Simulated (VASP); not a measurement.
# PdPt (R-3m) in VASP: a series of runs

Runs on PdPt. Level: PBEsol. Tasks: single point.

Everything below comes from runs of VASP 6.6.1. Logs are shortened: lines on timing, memory, paths and dates and some standing lists are left out, and cuts for length are marked.

## (1) The cell of the first run

Symmetry: R-3m, No. 166, trigonal system. The conventional cell has a = 2.767 Å, b = 2.767 Å, c = 13.681 Å, α = 90.00°, β = 90.00°, γ = 120.00°. Within 3.6 Å of Pd (site symmetry -3m) lie 6 Pd at 2.77 Å and 6 Pt at 2.78 Å. Within 3.6 Å of Pt (site symmetry -3m) lie 6 Pt at 2.77 Å and 6 Pd at 2.78 Å.

## (2) Single point, PBEsol

The input, INCAR:

```
PREC = Accurate
ENCUT = 520
EDIFF = 1E-6
ISMEAR = -1
SIGMA = 0.1
LREAL = F
LASPH = T
NELM = 100
ALGO = Normal
ISIF = 2
LWAVE = F
LCHARG = F
GGA = PS
NBANDS = 17
```

The input, KPOINTS:

```
regular mesh
0
Gamma
  12 12 12
```

The input, POSCAR:

```
PdPt
1.0
    1.3834010000      0.7987070000      4.5603670000
   -1.3834010000      0.7987070000      4.5603670000
    0.0000000000     -1.5974140000      4.5603670000
Pd Pt
1 1
Direct
    0.0000000000      0.0000000000      0.0000000000
    0.5000000000      0.5000000000      0.5000000000
```

Potentials or basis: VASP PAW PBE potentials, release 64 (Pd, Pt).

Launch:

```sh
cat potpaw_PBE.64/Pd/POTCAR potpaw_PBE.64/Pt/POTCAR > POTCAR
mpirun -np 1 vasp_std > vasp.out
```

OUTCAR:

```text
PREC = Accurate
   ENCUT = 520
   EDIFF = 1E-6
   ISMEAR = -1
   LREAL = F
   LASPH = T
   NELM = 100
   ISIF = 2
   GGA = PS

 ion  position               nearest neighbor table
   1  0.000  0.000  0.000-   2 2.78   2 2.78   2 2.78   2 2.78   2 2.78   2 2.78
   2  0.500  0.500  0.500-   1 2.78   1 2.78   1 2.78   1 2.78   1 2.78   1 2.78

  LATTYP: Found a trigonal (rhomboedric) cell.
 ALAT       =     4.8320470169
 COS(alpha) =     0.8360679349

  Lattice vectors:

 A1 = (   1.3834010000,   0.7987070000,   4.5603670000)
 A2 = (  -1.3834010000,   0.7987070000,   4.5603670000)
 A3 = (   0.0000000000,  -1.5974140000,   4.5603670000)

Analysis of symmetry for initial positions (statically):
=====================================================================
 Subroutine PRICEL returns:
 Original cell was already a primitive cell.

 Routine SETGRP: Setting up the symmetry group for a
 trigonal (rhombohedral) supercell.

 Subroutine GETGRP returns: Found 12 space group operations
 (whereof 12 operations were pure point group operations)
 out of a pool of 12 trial point group operations.

The static configuration has the point symmetry D_3d.

Analysis of symmetry for dynamics (positions and initial velocities):
=====================================================================
 Subroutine PRICEL returns:
 Original cell was already a primitive cell.

 Routine SETGRP: Setting up the symmetry group for a
 trigonal (rhombohedral) supercell.

 Subroutine GETGRP returns: Found 12 space group operations
 (whereof 12 operations were pure point group operations)
 out of a pool of 12 trial point group operations.

The dynamic configuration has the point symmetry D_3d.

 Subroutine INISYM returns: Found 12 space group operations
 (whereof 12 operations are pure point group operations),
 and found     1 'primitive' translations

----------------------------------------------------------------------------------------

                                     Primitive cell

  volume of cell :      30.2334

  direct lattice vectors                    reciprocal lattice vectors
     1.383401000  0.798707000  4.560367000     0.361428104  0.208670597  0.073093532
    -1.383401000  0.798707000  4.560367000    -0.361428104  0.208670597  0.073093532
     0.000000000 -1.597414000  4.560367000     0.000000000 -0.417341194  0.073093532

  length of vectors
     4.832047017  4.832047017  4.832047047     0.423693706  0.423693706  0.423693683

  position of ions in fractional coordinates (direct lattice)
     0.000000000  0.000000000  0.000000000
     0.500000000  0.500000000  0.500000000

  ion indices of the primitive-cell ions
   primitive index   ion index
                 1           1
                 2           2

----------------------------------------------------------------------------------------

 KPOINTS: regular mesh

Automatic generation of k-mesh.
 Grid dimensions read from file:
 generate k-points for:   12   12   12

 Generating k-lattice:

  Cartesian coordinates                     Fractional coordinates (reciprocal lattice)
     0.030119009  0.017389216  0.006091128     0.083333333  0.000000000  0.000000000
    -0.030119009  0.017389216  0.006091128     0.000000000  0.083333333  0.000000000
     0.000000000 -0.034778433  0.006091128     0.000000000  0.000000000  0.083333333

  Length of vectors
     0.035307809  0.035307809  0.035307807

  Shift w.r.t. Gamma in fractional coordinates (k-lattice)
     0.000000000  0.000000000  0.000000000

 Subroutine IBZKPT returns following result:
 ===========================================

 Found    189 irreducible k-points:

 Following reciprocal coordinates:
            Coordinates               Weight
  0.000000  0.000000  0.000000      1.000000
  0.083333  0.000000  0.000000      6.000000
  0.166667  0.000000  0.000000      6.000000
  0.250000  0.000000 -0.000000      6.000000
  0.333333  0.000000 -0.000000      6.000000
  0.416667  0.000000  0.000000      6.000000
[... 16 lines left out ...]
  0.500000  0.166667 -0.000000     12.000000
 -0.416667  0.166667  0.000000     12.000000
 [... further k-points ...]
   k-points           NKPTS =    189   k-points in BZ     NKDIM =    189   number of bands    NBANDS=     17
   number of dos      NEDOS =    301   number of ions     NIONS =      2
   total plane-waves  NPLWV =  46656
   dimension x,y,z NGX =    36 NGY =   36 NGZ =   36
   dimension x,y,z NGXF=    72 NGYF=   72 NGZF=   72
   ions per type =               1   1
   NGX,Y,Z   is equivalent  to a cutoff of  12.39, 12.39, 12.39 a.u.
   NGXF,Y,Z  is equivalent  to a cutoff of  24.77, 24.77, 24.77 a.u.
 SYSTEM =  unknown system
   PREC   = accura    normal or accurate (medium, high low for compatibility)
   ISTART =      0    job   : 0-new  1-cont  2-samecut
   ICHARG =      2    charge: 1-file 2-atom 10-const
   ISPIN  =      1    spin polarized calculation?
   LNONCOLLINEAR =      F non collinear calculations
   LSORBIT =      F    spin-orbit coupling
   LASPH  =      T    aspherical Exc in radial PAW
   ENCUT  =  520.0 eV  38.22 Ry    6.18 a.u.   8.98  8.98  8.98*2*pi/ulx,y,z
   NELM   =    100;   NELMIN=  2; NELMDL= -5     # of ELM steps
   EDIFF  = 0.1E-05   stopping-criterion for ELM
   LREAL  =      F    real-space projection
   EDIFFG = 0.1E-04   stopping-criterion for IOM
   NSW    =      0    number of steps for IOM
   IBRION =     -1    ionic relax: 0-MD 1-quasi-New 2-CG
   NFREE  =      0    steps in history (QN), initial steepest desc. (CG)
   ISIF   =      2    stress and relaxation
   ISYM   =      2    0-nonsym 1-usesym 2-fastsym
   POTIM  = 0.5000    time-step for ionic-motion
   TEBEG  =    0.0;   TEEND  =   0.0 temperature during run
   PSTRESS=    0.0 pullay stress
   NELECT =      20.0000    total number of electrons
   NUPDOWN=      -1.0000    fix difference up-down
   EMIN   =  10.00;   EMAX   =-10.00  energy-range for DOS
   EFERMI =   0.00;   METHOD = LEGACY
   ISMEAR =    -1;   SIGMA  =   0.10  broadening in eV -4-tet -1-fermi 0-gaus
   EFERMI_NEDOS =   21; number of points for ismear=-14 and -15
   IALGO  =     38    algorithm
   IMIX   =      4    mixing-type and parameters
     AMIX     =   0.40;   BMIX     =  1.00
     AMIX_MAG =   1.60;   BMIX_MAG =  1.00
  volume/ion in A,a.u.               =      15.12       102.01
  Fermi-wavevector in a.u.,A,eV,Ry     =   1.426448  2.695596 27.684509  2.034754
  Thomas-Fermi vector in A             =   2.546724
   LORBIT       =      0    0 simple, 1 ext, 2 COOP (PROOUT), +10 PAW based schemes
   GGA     = PS    functional components
   LHFCALC =     F    Hartree Fock is set to
   AEXX    =    0.0000 exact exchange contribution
   IVDW    =     0    specifies the selected vdW correction
   LEPSILON=     F    determine dielectric tensor
   LRPA    =     F    only Hartree local field effects (RPA)
 non-spin polarized calculation
  energy-cutoff  :      520.00
  volume of cell :       30.23
 maximum number of plane-waves:       828
   NGX = 17   NGY = 17   NGZ = 17

 number of electron      19.9999999 magnetization

 Free energy of the ion-electron system (eV)
  ---------------------------------------------------
  ext. energy  EPLUGINS =         0.00000000
  ---------------------------------------------------
  free energy    TOTEN  =       -13.06036309 eV

  energy without entropy =      -12.94825773  energy(sigma->0) =      -13.00431041

 E-fermi :  10.1231     XC(G=0): -13.4282

 val. band max:       10.1170209937   @ k =  -0.2500   0.5000   0.0833
 cond. band min:      10.1241058567   @ k =   0.0833   0.0833   0.0000
 fundamental gap:      0.0070848630
 Fermi energy:        10.1230723302

 k-point     1 :       0.0000    0.0000    0.0000
  band No.  band energies     occupation
      1       1.1696      2.00000
      2       4.0456      2.00000
      3       6.5934      2.00000
      4       6.5935      2.00000
      5       6.8603      2.00000
      6       7.1095      2.00000
[... 9 lines left out ...]
     16      30.0945      0.00000
     17      30.0946      0.00000

 k-point     2 :       0.0833    0.0000    0.0000
  band No.  band energies     occupation
      1       1.4227      2.00000
      2       4.2307      2.00000
      3       6.4512      2.00000
      4       6.7576      2.00000
      5       6.9204      2.00000
      6       7.0126      2.00000
[... 9 lines left out ...]
     16      29.0708      0.00000
     17      29.7961      0.00000

 k-point     3 :       0.1667    0.0000    0.0000
  band No.  band energies     occupation
      1       2.1365      2.00000
      2       4.7196      2.00000
      3       6.1202      2.00000
      4       6.6028      2.00000
      5       7.1901      2.00000
      6       7.2333      2.00000
[... 9 lines left out ...]
     16      27.8754      0.00000
     17      27.9778      0.00000

 k-point     4 :       0.2500    0.0000   -0.0000
  band No.  band energies     occupation
      1       3.1300      2.00000
      2       5.1715      2.00000
      3       5.9658      2.00000
      4       6.1435      2.00000
      5       7.0124      2.00000
      6       7.3595      2.00000
[... 9 lines left out ...]
     16      27.9081      0.00000
     17      28.2750      0.00000
[... 343 lines left out ...]
      1       4.7178      2.00000
      2       5.3401      2.00000
      3       5.5163      2.00000
      4       6.0710      2.00000
      5       6.4455      2.00000
      6       6.7391      2.00000
[... 9 lines left out ...]
     16      24.2403      0.00000
     17      25.1620      0.00000

 k-point    23 :       0.5000    0.1667   -0.0000
  band No.  band energies     occupation
      1       4.9140      2.00000
      2       5.3479      2.00000
      3       5.6487      2.00000
      4       5.9936      2.00000
      5       6.5005      2.00000
      6       6.7326      2.00000
[... 9 lines left out ...]
     16      23.1191      0.00000
     17      23.9331      0.00000

 k-point    24 :      -0.4167    0.1667    0.0000
  band No.  band energies     occupation
      1       4.7876      2.00000
      2       5.3342      2.00000
      3       5.8073      2.00000
      4       5.9788      2.00000
      5       6.6559      2.00000
      6       6.7604      2.00000
[... 9 lines left out ...]
     16      23.4723      0.00000
     17      23.7389      0.00000

 [... further k-points ...]

------------------------ aborting loop because EDIFF is reached ----------------------------------------

  FORCE on cell =-STRESS in cart. coord.  units (eV):
  Direction    XX          YY          ZZ          XY          YZ          ZX
  --------------------------------------------------------------------------------------
  -------------------------------------------------------------------------------------
  Total       -1.0852014     -1.0852016     -1.0965563      0.0000000      0.0000000      0.0000000
  in kB      -57.5087999    -57.5088086    -58.1105390      0.0000000      0.0000000      0.0000000
  external PRESSURE =     -57.7093825 kB  Pullay stress =       0.0000000 kB

 VOLUME and BASIS-vectors are now :
 -----------------------------------------------------------------------------
  energy-cutoff  :      520.00
  volume of cell :       30.23
      direct lattice vectors                 reciprocal lattice vectors
     1.383401000  0.798707000  4.560367000     0.361428104  0.208670597  0.073093532
    -1.383401000  0.798707000  4.560367000    -0.361428104  0.208670597  0.073093532
     0.000000000 -1.597414000  4.560367000     0.000000000 -0.417341194  0.073093532

 POSITION                                       TOTAL-FORCE (eV/Angst)
 -----------------------------------------------------------------------------------
      0.00000      0.00000      0.00000         0.000000      0.000000      0.000000
      0.00000      0.00000      6.84055         0.000000      0.000000     -0.000000
 -----------------------------------------------------------------------------------
    total drift:                                0.000000     -0.000000      0.000000

  FREE ENERGIE OF THE ION-ELECTRON SYSTEM (eV)
  ---------------------------------------------------
  free  energy   TOTEN  =       -13.0603630925 eV

  energy  without entropy=      -12.9482577308  energy(sigma->0) =      -13.00431041
```

Wall time 4.2 min (1 thread of Intel Xeon 8259CL, shared host); peak memory 0.28 GiB.

Results:

- Free energy: -13.0604 eV
- Pressure: -5.8 GPa
- Band gap on the k mesh: zero (bands 10 and 11 overlap by 1.55 eV)

Caveat: the cell stands under tension; the PAW data sets were made with another functional, which shifts forces and pressure a little; spin-orbit coupling is left out, which moves the levels of the heavy elements.

## (3) Single point, PBEsol

This run uses another cell than the first one, of 15.52 Å³/atom.

The input, INCAR:

```
SYSTEM = PdPt
PREC = Accurate
ENCUT = 520
EDIFF = 1E-6
ISMEAR = -1
SIGMA = 0.1
LREAL = .FALSE.
LASPH = .TRUE.
NELM = 80
ALGO = Normal
ISIF = 2
LWAVE = .FALSE.
LCHARG = .FALSE.
GGA = PS
NBANDS = 17
```

The input, KPOINTS:

```
regular mesh
0
G
  12 12 12
  0 0 0
```

The input, POSCAR:

```
PdPt
1.0
    1.3955901831      0.8057444287      4.6005485153
   -1.3955901831      0.8057444287      4.6005485153
    0.0000000000     -1.6114888574      4.6005485153
Pd Pt
1 1
Direct
    0.0000000000      0.0000000000      0.0000000000
    0.5000000000      0.5000000000      0.5000000000
```

Potentials or basis: VASP PAW PBE potentials, release 64 (Pd, Pt).

Launch:

```sh
cat potpaw_PBE.64/Pd/POTCAR potpaw_PBE.64/Pt/POTCAR > POTCAR
mpirun -np 1 vasp_std > vasp.out
```

Run time: 4.1 min. Hardware: 1 thread of Intel Xeon 8259CL, shared host; peak memory 0.29 GiB.

The run converged. Its results:

- Free energy: -13.0185 eV
- Pressure: -11.0 GPa
- Band gap on the k mesh: zero (bands 10 and 11 overlap by 1.48 eV)

Stress tensor (GPa, compression positive):
```
-11.06   0.00   0.00
  0.00 -11.06   0.00
  0.00   0.00 -10.92
```

Levels at points of the mesh, in eV from the Fermi level:
```
           k point  band 8  band 9  band 10  band 11  band 12  band 13
(0.00, 0.00, 0.00)   -1.33   -1.33    -0.01    -0.01     0.23     6.18
(0.50, 0.00, 0.00)   -1.72   -0.06     0.32     2.87     3.49     7.96
(0.50, 0.50, 0.00)    0.04    0.29     0.37     0.42     2.55     5.98
(0.50, 0.50, 0.50)   -2.53   -1.21    -1.21    -1.07    -1.07    13.01
```

Caveat: the cell stands under tension; the PAW data sets were made with another functional, which shifts forces and pressure a little; spin-orbit coupling is left out, which moves the levels of the heavy elements.

## (4) Single point, PBEsol

This run uses another cell than the first one, of 15.92 Å³/atom.

The input, INCAR:

```
SYSTEM = PdPt
PREC = Accurate
ENCUT = 520
EDIFF = 1E-7
ISMEAR = -1
SIGMA = 0.1
LREAL = .False.
LASPH = .True.
NELM = 80
ALGO = Normal
ISIF = 2
LWAVE = .False.
LCHARG = .False.
GGA = PS
NBANDS = 17
```

The input, KPOINTS:

```
regular mesh
0
Gamma
  12 12 12
  0 0 0
```

The input, POSCAR:

```
PdPt
1.0
    1.4075700840      0.8126610282      4.6400401338
   -1.4075700840      0.8126610282      4.6400401338
    0.0000000000     -1.6253220564      4.6400401338
Pd Pt
1 1
Direct
    0.0000000000      0.0000000000      0.0000000000
    0.5000000000      0.5000000000      0.5000000000
```

Potentials or basis: VASP PAW PBE potentials, release 64 (Pd, Pt).

Launch:

```sh
cat potpaw_PBE.64/Pd/POTCAR potpaw_PBE.64/Pt/POTCAR > POTCAR
mpirun -np 1 vasp_std > vasp.out
```

OUTCAR:

```text
SYSTEM = PdPt
   PREC = Accurate
   ENCUT = 520
   EDIFF = 1E-7
   ISMEAR = -1
   LREAL = .False.
   LASPH = .True.
   NELM = 80
   ISIF = 2
   GGA = PS

 ion  position               nearest neighbor table
   1  0.000  0.000  0.000-   2 2.83   2 2.83   2 2.83   2 2.83   2 2.83   2 2.83
   2  0.500  0.500  0.500-   1 2.83   1 2.83   1 2.83   1 2.83   1 2.83   1 2.83

  LATTYP: Found a trigonal (rhomboedric) cell.
 ALAT       =     4.9164666104
 COS(alpha) =     0.8360679349

  Lattice vectors:

 A1 = (   1.4075700840,   0.8126610282,   4.6400401338)
 A2 = (  -1.4075700840,   0.8126610282,   4.6400401338)
 A3 = (   0.0000000000,  -1.6253220564,   4.6400401338)

Analysis of symmetry for initial positions (statically):
=====================================================================
 Subroutine PRICEL returns:
 Original cell was already a primitive cell.

 Routine SETGRP: Setting up the symmetry group for a
 trigonal (rhombohedral) supercell.

 Subroutine GETGRP returns: Found 12 space group operations
 (whereof 12 operations were pure point group operations)
 out of a pool of 12 trial point group operations.
[... 160 lines left out ...]

  energy without entropy =      -12.83293013  energy(sigma->0) =      -12.89271114

 E-fermi :   9.2220     XC(G=0): -13.1157

 val. band max:        9.2217706326   @ k =  -0.4167  -0.4167   0.0833
 cond. band min:       9.2229153259   @ k =  -0.3333  -0.4167   0.2500
 fundamental gap:      0.0011446933
 Fermi energy:         9.2219521512

 k-point     1 :       0.0000    0.0000    0.0000
  band No.  band energies     occupation
      1       0.7692      2.00000
      2       3.5863      2.00000
      3       5.9779      2.00000
      4       5.9779      2.00000
      5       6.2231      2.00000
      6       6.4541      2.00000
[... 457 lines left out ...]
      4       5.4260      2.00000
      5       6.0407      2.00000
      6       6.1320      2.00000
[... 9 lines left out ...]
     16      22.1315      0.00000
     17      22.4127      0.00000

 [... further k-points ...]

------------------------ aborting loop because EDIFF is reached ----------------------------------------

  FORCE on cell =-STRESS in cart. coord.  units (eV):
  Direction    XX          YY          ZZ          XY          YZ          ZX
  --------------------------------------------------------------------------------------
  -------------------------------------------------------------------------------------
  Total       -3.0734279     -3.0734284     -3.0126887      0.0000000      0.0000000      0.0000000
  in kB     -154.6255174   -154.6255408   -151.5697006      0.0000000      0.0000000      0.0000000
  external PRESSURE =    -153.6069196 kB  Pullay stress =       0.0000000 kB

 VOLUME and BASIS-vectors are now :
 -----------------------------------------------------------------------------
  energy-cutoff  :      520.00
  volume of cell :       31.85
      direct lattice vectors                 reciprocal lattice vectors
     1.407570084  0.812661028  4.640040134     0.355222099  0.205087559  0.071838459
    -1.407570084  0.812661028  4.640040134    -0.355222099  0.205087559  0.071838459
     0.000000000 -1.625322056  4.640040134     0.000000000 -0.410175118  0.071838459

 POSITION                                       TOTAL-FORCE (eV/Angst)
 -----------------------------------------------------------------------------------
      0.00000      0.00000      0.00000        -0.000000      0.000000      0.000000
      0.00000      0.00000      6.96006         0.000000     -0.000000     -0.000000
 -----------------------------------------------------------------------------------
    total drift:                               -0.000000     -0.000000     -0.000000

  FREE ENERGIE OF THE ION-ELECTRON SYSTEM (eV)
  ---------------------------------------------------
  free  energy   TOTEN  =       -12.9524921457 eV

  energy  without entropy=      -12.8329301281  energy(sigma->0) =      -12.89271114
```

It took 6.4 min on 1 thread of Intel Xeon 8259CL, shared host; peak memory 0.33 GiB.

What came out:

| Quantity | Value |
| --- | --- |
| Free energy | -12.9525 eV |
| Pressure | -15.4 GPa |
| Band gap on the k mesh | zero (bands 10 and 11 overlap by 1.41 eV) |

Stress tensor (GPa, compression positive):
```
-15.46   0.00   0.00
  0.00 -15.46   0.00
  0.00   0.00 -15.16
```

Caveat: the cell stands under tension; the PAW data sets were made with another functional, which shifts forces and pressure a little; spin-orbit coupling is left out, which moves the levels of the heavy elements.

(Continued in part 2 of 2.)
